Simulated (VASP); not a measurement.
# SnAu (P6_3/mmc) in VASP: notebook

Runs on SnAu. Level: PBEsol. Tasks: single point.

Everything below comes from runs of VASP 6.6.1. Logs are shortened: lines on timing, memory, paths and dates and some standing lists are left out, and cuts for length are marked.

### 1 The cell of the first run

It takes space group P6_3/mmc (No. 194, hexagonal). Conventional cell: a = 4.392 Å, b = 4.392 Å, c = 5.331 Å, α = 90.00°, β = 90.00°, γ = 120.00°. Sn (site symmetry -6m2) has 6 Au at 2.86 Å and 6 Sn at 3.68 Å within 3.8 Å. Au (site symmetry -3m) has 2 Au at 2.67 Å and 6 Sn at 2.86 Å within 3.5 Å.

### 2 Single point, PBEsol (uniaxial strain along c: -4.0 %, then relaxed in part)

INCAR

```
PREC     = Accurate       # precision mode
ENCUT    = 520            # plane-wave cutoff, eV
EDIFF    = 1E-6           # SCF threshold, eV
ISMEAR   = 0              # smearing method
SIGMA    = 0.1            # smearing width, eV
LREAL    = False          # projectors in reciprocal space
LASPH    = True           # aspherical terms in the spheres
NELM     = 80             # most SCF steps
ALGO     = Fast           # electronic algorithm
ISIF     = 2              # what is computed and relaxed
LWAVE    = False          # write WAVECAR
LCHARG   = False          # write CHGCAR
GGA      = PS             # functional
NBANDS   = 33             # bands
```

KPOINTS

```
Automatic mesh
0
Gamma
  12 12 10
```

POSCAR

```
SnAu
1.0
    4.3924445858      0.0000000000      0.0000000000
   -2.1962222929      3.8039685960      0.0000000000
    0.0000000000      0.0000000000      5.3311762064
Sn Au
2 2
Direct
    0.6666666648      0.3333333352      0.7500000000
    0.3333333352      0.6666666648      0.2500000000
    0.0000000000      0.0000000000      0.5000000000
    0.0000000000      0.0000000000      0.0000000000
```

Potentials or basis: VASP PAW PBE potentials, release 64 (Sn_d, Au).

The run is started by

```sh
> cat potpaw_PBE.64/Sn_d/POTCAR potpaw_PBE.64/Au/POTCAR > POTCAR
> mpirun -np 1 vasp_std > vasp.out
```

OUTCAR:

```text
PREC = Accurate
   ENCUT = 520
   EDIFF = 1E-6
   ISMEAR = 0
   LREAL = False
   LASPH = True
   NELM = 80
   ISIF = 2
   GGA = PS

 ion  position               nearest neighbor table
   1  0.667  0.333  0.750-   3 2.86   4 2.86   3 2.86   4 2.86   3 2.86   4 2.86   2 3.68   2 3.68
                             2 3.68   2 3.68   2 3.68   2 3.68
   2  0.333  0.667  0.250-   3 2.86   4 2.86   3 2.86   4 2.86   3 2.86   4 2.86   1 3.68   1 3.68
                             1 3.68   1 3.68   1 3.68   1 3.68
   3  0.000  0.000  0.500-   4 2.67   4 2.67   2 2.86   1 2.86   1 2.86   2 2.86   1 2.86   2 2.86

   4  0.000  0.000  0.000-   3 2.67   3 2.67   2 2.86   1 2.86   1 2.86   2 2.86   1 2.86   2 2.86

  LATTYP: Found a hexagonal cell.
 ALAT       =     4.3924445858
 C/A-ratio  =     1.2137150742

  Lattice vectors:

 A1 = (   4.3924445858,   0.0000000000,   0.0000000000)
 A2 = (  -2.1962222929,   3.8039685960,   0.0000000000)
 A3 = (   0.0000000000,   0.0000000000,   5.3311762064)

Analysis of symmetry for initial positions (statically):
=====================================================================
 Subroutine PRICEL returns:
 Original cell was already a primitive cell.

 Routine SETGRP: Setting up the symmetry group for a
 hexagonal supercell.

 Subroutine GETGRP returns: Found 24 space group operations
 (whereof 12 operations were pure point group operations)
 out of a pool of 24 trial point group operations.

The static configuration has the point symmetry D_3d.
 The point group associated with its full space group is D_6h.

Analysis of symmetry for dynamics (positions and initial velocities):
=====================================================================
 Subroutine PRICEL returns:
 Original cell was already a primitive cell.

 Routine SETGRP: Setting up the symmetry group for a
 hexagonal supercell.

 Subroutine GETGRP returns: Found 24 space group operations
 (whereof 12 operations were pure point group operations)
 out of a pool of 24 trial point group operations.

The dynamic configuration has the point symmetry D_3d.
 The point group associated with its full space group is D_6h.

 Subroutine INISYM returns: Found 24 space group operations
 (whereof 12 operations are pure point group operations),
 and found     1 'primitive' translations

[... 92 lines left out ...]
   ISPIN  =      1    spin polarized calculation?
   LNONCOLLINEAR =      F non collinear calculations
   LSORBIT =      F    spin-orbit coupling
   LASPH  =      T    aspherical Exc in radial PAW
   ENCUT  =  520.0 eV  38.22 Ry    6.18 a.u.   8.17  8.17  9.91*2*pi/ulx,y,z
   NELM   =     80;   NELMIN=  2; NELMDL= -5     # of ELM steps
   EDIFF  = 0.1E-05   stopping-criterion for ELM
   LREAL  =      F    real-space projection
   EDIFFG = 0.1E-04   stopping-criterion for IOM
   NSW    =      0    number of steps for IOM
   IBRION =     -1    ionic relax: 0-MD 1-quasi-New 2-CG
   NFREE  =      0    steps in history (QN), initial steepest desc. (CG)
   ISIF   =      2    stress and relaxation
   ISYM   =      2    0-nonsym 1-usesym 2-fastsym
   POTIM  = 0.5000    time-step for ionic-motion
   TEBEG  =    0.0;   TEEND  =   0.0 temperature during run
   PSTRESS=    0.0 pullay stress
   NELECT =      50.0000    total number of electrons
   NUPDOWN=      -1.0000    fix difference up-down
   EMIN   =  10.00;   EMAX   =-10.00  energy-range for DOS
   EFERMI =   0.00;   METHOD = LEGACY
   ISMEAR =     0;   SIGMA  =   0.10  broadening in eV -4-tet -1-fermi 0-gaus
   EFERMI_NEDOS =   21; number of points for ismear=-14 and -15
   IALGO  =     68    algorithm
   IMIX   =      4    mixing-type and parameters
     AMIX     =   0.40;   BMIX     =  1.00
     AMIX_MAG =   1.60;   BMIX_MAG =  1.00
  volume/ion in A,a.u.               =      22.27       150.28
  Fermi-wavevector in a.u.,A,eV,Ry     =   1.350442  2.551966 24.812874  1.823695
  Thomas-Fermi vector in A             =   2.477947
   LORBIT       =      0    0 simple, 1 ext, 2 COOP (PROOUT), +10 PAW based schemes
   GGA     = PS    functional components
   LHFCALC =     F    Hartree Fock is set to
   AEXX    =    0.0000 exact exchange contribution
   IVDW    =     0    specifies the selected vdW correction
   LEPSILON=     F    determine dielectric tensor
   LRPA    =     F    only Hartree local field effects (RPA)
 non-spin polarized calculation
 RMM-DIIS sequential band-by-band and
 Gauss-broadening in eV      SIGMA  =   0.10
  energy-cutoff  :      520.00
  volume of cell :       89.08
 maximum number of plane-waves:      2444
 NGX is ok and might be reduce to    36
   NGX = 17   NGY = 17   NGZ = 19

 number of electron      50.0000010 magnetization

 Free energy of the ion-electron system (eV)
  ---------------------------------------------------
  ext. energy  EPLUGINS =         0.00000000
  ---------------------------------------------------
  free energy    TOTEN  =       -17.09212809 eV

  energy without entropy =      -17.08557656  energy(sigma->0) =      -17.08885233

 E-fermi :   8.4832     XC(G=0): -11.2713

 val. band max:        8.4639469374   @ k =   0.5000   0.0000   0.2000
 cond. band min:       8.4878961688   @ k =   0.1667   0.1667   0.3000
 fundamental gap:      0.0239492314
 Fermi energy:         8.4832309048

 k-point     1 :       0.0000    0.0000    0.0000
  band No.  band energies     occupation
      1     -12.9974      2.00000
      2     -12.9974      2.00000
      3     -12.9698      2.00000
      4     -12.9698      2.00000
      5     -12.9636      2.00000
      6     -12.9636      2.00000
[... 853 lines left out ...]
     32      14.7687      0.00000
     33      15.9323      0.00000

 [... further k-points ...]
[... 5 lines left out ...]
  --------------------------------------------------------------------------------------
  -------------------------------------------------------------------------------------
  Total       -0.0570042     -0.0570042      3.3790517      0.0000000      0.0000000      0.0000000
  in kB       -1.0253002     -1.0253002     60.7769878      0.0000000      0.0000000      0.0000000
  external PRESSURE =      19.5754625 kB  Pullay stress =       0.0000000 kB

 VOLUME and BASIS-vectors are now :
 -----------------------------------------------------------------------------
  energy-cutoff  :      520.00
  volume of cell :       89.08
      direct lattice vectors                 reciprocal lattice vectors
     4.392444586  0.000000000  0.000000000     0.227663658  0.131441674  0.000000000
    -2.196222293  3.803968596  0.000000000     0.000000000  0.262883348  0.000000000
     0.000000000  0.000000000  5.331176206     0.000000000  0.000000000  0.187575867

 POSITION                                       TOTAL-FORCE (eV/Angst)
 -----------------------------------------------------------------------------------
      2.19622      1.26799      3.99838        -0.000000      0.000000      0.000000
      0.00000      2.53598      1.33279         0.000000     -0.000000      0.000000
      0.00000      0.00000      2.66559        -0.000000      0.000000      0.000000
      0.00000      0.00000      0.00000         0.000000      0.000000      0.000000
 -----------------------------------------------------------------------------------
    total drift:                               -0.000003      0.000002      0.000000

  FREE ENERGIE OF THE ION-ELECTRON SYSTEM (eV)
  ---------------------------------------------------
  free  energy   TOTEN  =       -17.0921280937 eV

  energy  without entropy=      -17.0855765584  energy(sigma->0) =      -17.08885233
```

OSZICAR:

```text
N       E                     dE             d eps       ncg     rms          rms(c)
DAV:   1     0.493613537723E+03    0.49361E+03   -0.24031E+04  8155   0.218E+03
DAV:   2     0.424987342407E+02   -0.45111E+03   -0.42976E+03  7660   0.574E+02
DAV:   3    -0.161884438379E+02   -0.58687E+02   -0.57093E+02  8483   0.166E+02
DAV:   4    -0.183937662992E+02   -0.22053E+01   -0.21931E+01  8683   0.341E+01
[... 11 lines left out ...]
RMM:  16    -0.170930401100E+02    0.17243E-03   -0.25652E-05  9517   0.359E-02    0.455E-01
RMM:  17    -0.170925323717E+02    0.50774E-03   -0.31923E-04 12160   0.113E-01    0.305E-01
RMM:  18    -0.170921588096E+02    0.37356E-03   -0.65068E-04 13448   0.166E-01    0.859E-02
RMM:  19    -0.170921284584E+02    0.30351E-04   -0.77559E-05 11575   0.582E-02    0.146E-02
RMM:  20    -0.170921280937E+02    0.36471E-06   -0.65148E-06  8946   0.182E-02
   1 F= -.17092128E+02 E0= -.17088852E+02  d E =-.655154E-02
```

Run time: 14 min. Hardware: 1 thread of Intel Xeon 8259CL, shared host; peak memory 0.43 GiB.

Results:

```
Free energy            : -17.0921 eV
Pressure               : 2.0 GPa
Band gap on the k mesh : zero (bands 25 and 26 overlap by 4.75 eV)
```

Stress tensor (GPa, compression positive):
```
-0.10  0.00  0.00
 0.00 -0.10  0.00
 0.00  0.00  6.08
```

Levels at points of the mesh, in eV from the Fermi level:
| k point | band 23 | band 24 | band 25 | band 26 | band 27 | band 28 |
| --- | --- | --- | --- | --- | --- | --- |
| (0.00, 0.00, 0.00) | -0.32 | 0.69 | 0.69 | 2.61 | 2.66 | 3.11 |
| (0.50, 0.00, 0.00) | -2.08 | -1.84 | -1.64 | -1.20 | 1.40 | 3.60 |
| (0.00, 0.00, 0.50) | 0.27 | 0.27 | 2.50 | 2.50 | 2.50 | 2.50 |
| (0.50, 0.00, 0.50) | -3.84 | -3.84 | 0.53 | 0.53 | 1.54 | 1.54 |

Caveat: the cell differs from its parent crystal (uniaxial strain along c: -4.0 %, then relaxed in part); the stress differs along the axes, from -0 to 6 GPa; the PAW data sets were made with another functional, which shifts forces and pressure a little; spin-orbit coupling is left out, which moves the levels of the heavy elements.

### 3 Single point, PBEsol (uniaxial strain along c: -2.0 %)

INCAR

```
SYSTEM = SnAu
  ALGO = Fast
  EDIFF = 1E-7
  ENCUT = 520
  GGA = PS
  ISIF = 2
  ISMEAR = 0
  LASPH = .True.
  LCHARG = .False.
  LREAL = .False.
  LWAVE = .False.
  NBANDS = 33
  NELM = 100
  PREC = Accurate
  SIGMA = 0.1
```

KPOINTS

```
k-points
0
Gamma
  12 12 10
  0 0 0
```

POSCAR

```
SnAu
1.0
    4.3555938361      0.0000000000      0.0000000000
   -2.1777969181      3.7720549107      0.0000000000
    0.0000000000      0.0000000000      5.4422423774
Sn Au
2 2
Direct
    0.6666666667      0.3333333333      0.7500000000
    0.3333333333      0.6666666667      0.2500000000
    0.0000000000      0.0000000000      0.5000000000
    0.0000000000      0.0000000000      0.0000000000
```

Potentials or basis: VASP PAW PBE potentials, release 64 (Sn_d, Au).

The run is started by

```sh
> cat potpaw_PBE.64/Sn_d/POTCAR potpaw_PBE.64/Au/POTCAR > POTCAR
> mpirun -np 1 vasp_std > vasp.out
```

Run time: 12 min. Hardware: 1 thread of Intel Xeon 8259CL, shared host; peak memory 0.41 GiB.

It converged, with:

| Quantity | Value |
| --- | --- |
| Free energy | -17.1421 eV |
| Pressure | 1.0 GPa |
| Band gap on the k mesh | zero (bands 25 and 26 overlap by 4.81 eV) |

Stress tensor (GPa, compression positive):
```
0.17 0.00 0.00
0.00 0.17 0.00
0.00 0.00 2.81
```

Levels at points of the mesh, in eV from the Fermi level:
| k point | band 21 | band 22 | band 23 | band 24 | band 25 | band 26 | band 27 | band 28 | band 29 | band 30 |
| --- | --- | --- | --- | --- | --- | --- | --- | --- | --- | --- |
| (0.00, 0.00, 0.00) | -3.66 | -3.66 | -0.63 | 0.80 | 0.80 | 2.75 | 2.86 | 3.25 | 3.25 | 4.24 |
| (0.50, 0.00, 0.00) | -3.72 | -3.65 | -2.01 | -1.97 | -1.75 | -1.15 | 1.07 | 3.63 | 4.81 | 4.91 |
| (0.00, 0.00, 0.50) | -4.84 | -4.84 | 0.19 | 0.19 | 2.55 | 2.55 | 2.55 | 2.55 | 4.57 | 4.57 |
| (0.50, 0.00, 0.50) | -4.47 | -4.47 | -3.87 | -3.87 | 0.55 | 0.55 | 1.62 | 1.62 | 5.05 | 5.05 |

Caveat: the cell differs from its parent crystal (uniaxial strain along c: -2.0 %); the PAW data sets were made with another functional, which shifts forces and pressure a little; spin-orbit coupling is left out, which moves the levels of the heavy elements.

[end of part 1 of 2]

The gap in the log of VASP goes by the Fermi energy; the results here count the filled bands.